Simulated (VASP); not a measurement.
# LiMg (P-1) in VASP: further runs, part 2 of 2

VASP 6.6.1. The steps go on from the part before.

**3. Single point, PBEsol (shear of c along a, cell held: +6.0 %)**

Input file INCAR:

```
  ALGO = Fast
  EDIFF = 1E-6
  ENCUT = 520
  GGA = PS
  ISIF = 2
  ISMEAR = 0
  LASPH = T
  LCHARG = F
  LREAL = F
  LWAVE = F
  NBANDS = 16
  NELM = 60
  PREC = Accurate
  SIGMA = 0.1
```

Input file KPOINTS:

```
k-points
0
Gamma
  15 15 4
```

Input file POSCAR:

```
LiMg
1.0
    3.0966003224      0.0000000000      0.0000000000
   -1.5483001612      2.6817345446      0.0000000000
    0.9030755914      0.0000000000     15.0512598565
Li Mg
3 3
Direct
    0.0000000000      0.0000000000      0.0000000000
    0.6666666667      0.3333333333      0.3333333333
    0.3333333333      0.6666666667      0.6666666667
    0.6666666667      0.3333333333      0.8333333333
    0.3333333333      0.6666666667      0.1666666667
    0.0000000000      0.0000000000      0.5000000000
```

Potentials or basis: VASP PAW PBE potentials, release 64 (Li_sv, Mg).

Command:

```sh
$ cat potpaw_PBE.64/Li_sv/POTCAR potpaw_PBE.64/Mg/POTCAR > POTCAR
$ mpirun -np 1 vasp_std > vasp.out
```

OUTCAR:

```text
EDIFF = 1E-6
   ENCUT = 520
   GGA = PS
   ISIF = 2
   ISMEAR = 0
   LASPH = T
   LREAL = F
   NELM = 60
   PREC = Accurate

 ion  position               nearest neighbor table
   1  0.000  0.000  0.000-   4 3.01   5 3.01   4 3.08   5 3.08
   2  0.667  0.333  0.333-   5 3.01   6 3.01   5 3.08   6 3.08
   3  0.333  0.667  0.667-   4 3.01   6 3.01   4 3.08   6 3.08
   4  0.667  0.333  0.833-   3 3.01   1 3.01   3 3.08   1 3.08
   5  0.333  0.667  0.167-   2 3.01   1 3.01   2 3.08   1 3.08
   6  0.000  0.000  0.500-   2 3.01   3 3.01   2 3.08   3 3.08
[... 688 lines left out ...]
  -------------------------------------------------------------------------------------
  Total       -0.0742552     -0.0563705      0.0356752      0.6107512     -0.0817962     -0.5266202
  in kB       -0.9518388     -0.7225846      0.4573016      7.8289062     -1.0485034     -6.7504751
  external PRESSURE =      -0.4057073 kB  Pullay stress =       0.0000000 kB

 VOLUME and BASIS-vectors are now :
 -----------------------------------------------------------------------------
  energy-cutoff  :      520.00
  volume of cell :      124.99
      direct lattice vectors                 reciprocal lattice vectors
     3.096600322  0.000000000  0.000000000     0.322934798  0.186446493 -0.019376088
    -1.548300161  2.681734545  0.000000000     0.000000000  0.372892985  0.000000000
     0.903075591  0.000000000 15.051259856     0.000000000  0.000000000  0.066439621

 POSITION                                       TOTAL-FORCE (eV/Angst)
 -----------------------------------------------------------------------------------
      0.00000      0.00000      0.00000        -0.000000      0.000000     -0.000000
      1.84933      0.89391      5.01709        -0.000000     -0.000000      0.000000
      0.60205      1.78782     10.03417        -0.000000      0.000000     -0.000000
      2.30086      0.89391     12.54272         0.000000      0.000000      0.000000
      0.15051      1.78782      2.50854         0.000000      0.000000     -0.000000
      0.45154      0.00000      7.52563         0.000000      0.000000     -0.000000
 -----------------------------------------------------------------------------------
    total drift:                                0.000000      0.000000      0.000000

  FREE ENERGIE OF THE ION-ELECTRON SYSTEM (eV)
  ---------------------------------------------------
  free  energy   TOTEN  =       -11.2598907629 eV

  energy  without entropy=      -11.2476155035  energy(sigma->0) =      -11.25375313
```

OSZICAR:

```text
N       E                     dE             d eps       ncg     rms          rms(c)
DAV:   1     0.358779361763E+02    0.35878E+02   -0.49777E+03 14440   0.785E+02
DAV:   2    -0.339905031756E+01   -0.39277E+02   -0.37136E+02 17912   0.166E+02
DAV:   3    -0.113313180690E+02   -0.79323E+01   -0.78354E+01 27856   0.352E+01
DAV:   4    -0.115103066466E+02   -0.17899E+00   -0.17888E+00 18096   0.938E+00
DAV:   5    -0.115182641172E+02   -0.79575E-02   -0.79565E-02 24016   0.134E+00    0.169E+00
RMM:   6    -0.113159959598E+02    0.20227E+00   -0.11823E-01 18189   0.885E-01    0.968E-01
RMM:   7    -0.112634019797E+02    0.52594E-01   -0.10857E-01 20911   0.851E-01    0.331E-01
RMM:   8    -0.112594145058E+02    0.39875E-02   -0.82786E-03 21988   0.465E-01    0.474E-02
RMM:   9    -0.112595519845E+02   -0.13748E-03   -0.40146E-03 24148   0.269E-01    0.200E-02
RMM:  10    -0.112597236868E+02   -0.17170E-03   -0.17236E-03 25107   0.155E-01    0.720E-03
RMM:  11    -0.112598241295E+02   -0.10044E-03   -0.74334E-04 25650   0.921E-02    0.965E-03
RMM:  12    -0.112598569694E+02   -0.32840E-04   -0.32139E-04 24488   0.617E-02    0.196E-03
RMM:  13    -0.112598764659E+02   -0.19496E-04   -0.15146E-04 23233   0.399E-02    0.241E-03
RMM:  14    -0.112598854405E+02   -0.89746E-05   -0.64678E-05 21474   0.259E-02    0.341E-03
RMM:  15    -0.112598890316E+02   -0.35911E-05   -0.26818E-05 20166   0.173E-02    0.605E-03
RMM:  16    -0.112598908141E+02   -0.17825E-05   -0.12193E-05 19207   0.127E-02    0.613E-03
RMM:  17    -0.112598907629E+02    0.51262E-07   -0.50064E-06 18119   0.997E-03
   1 F= -.11259891E+02 E0= -.11253753E+02  d E =-.122753E-01
```

stdout:

```text
POSCAR found type information on POSCAR LiMg
 POSCAR found :  2 types and       6 ions
 scaLAPACK will be used
 -----------------------------------------------------------------------------
|                                                                             |
|                                                                             |
|     You enforced a specific xc type in the INCAR file but a different       |
|     I HOPE YOU KNOW WHAT YOU ARE DOING!                                     |
|                                                                             |
 -----------------------------------------------------------------------------

 LDA part: xc-table for (Slater+PW92), standard interpolation
 POSCAR, INCAR and KPOINTS ok, starting setup
 FFT: planning ... GRIDC
 FFT: planning ... GRID_SOFT
 FFT: planning ... GRID
 WAVECAR not read
 entering main loop
WARNING in EDDRMM: call to ZHEGV failed, returncode =   8  4     13
WARNING in EDDRMM: call to ZHEGV failed, returncode =   8  4     14
WARNING in EDDRMM: call to ZHEGV failed, returncode =   8  4     15
WARNING in EDDRMM: call to ZHEGV failed, returncode =   8  4     15
WARNING in EDDRMM: call to ZHEGV failed, returncode =   6  3      5
```

Wall time 17 min (1 thread of AMD EPYC 7R13 (Zen 3), shared host); peak memory 0.82 GiB.

What came out:

```
Free energy            : -11.2599 eV
Band gap on the k mesh : zero (an odd number of electrons rules out a gap without spin polarisation)
```

Caveat: the cell differs from its parent crystal (shear of c along a, cell held: +6.0 %); the cutoff is under 1.25 times the usual one of these potentials, so pressure, stress and relaxed cells hold a basis-set (Pulay) error; the PAW data sets were made with another functional, which shifts forces and pressure a little.
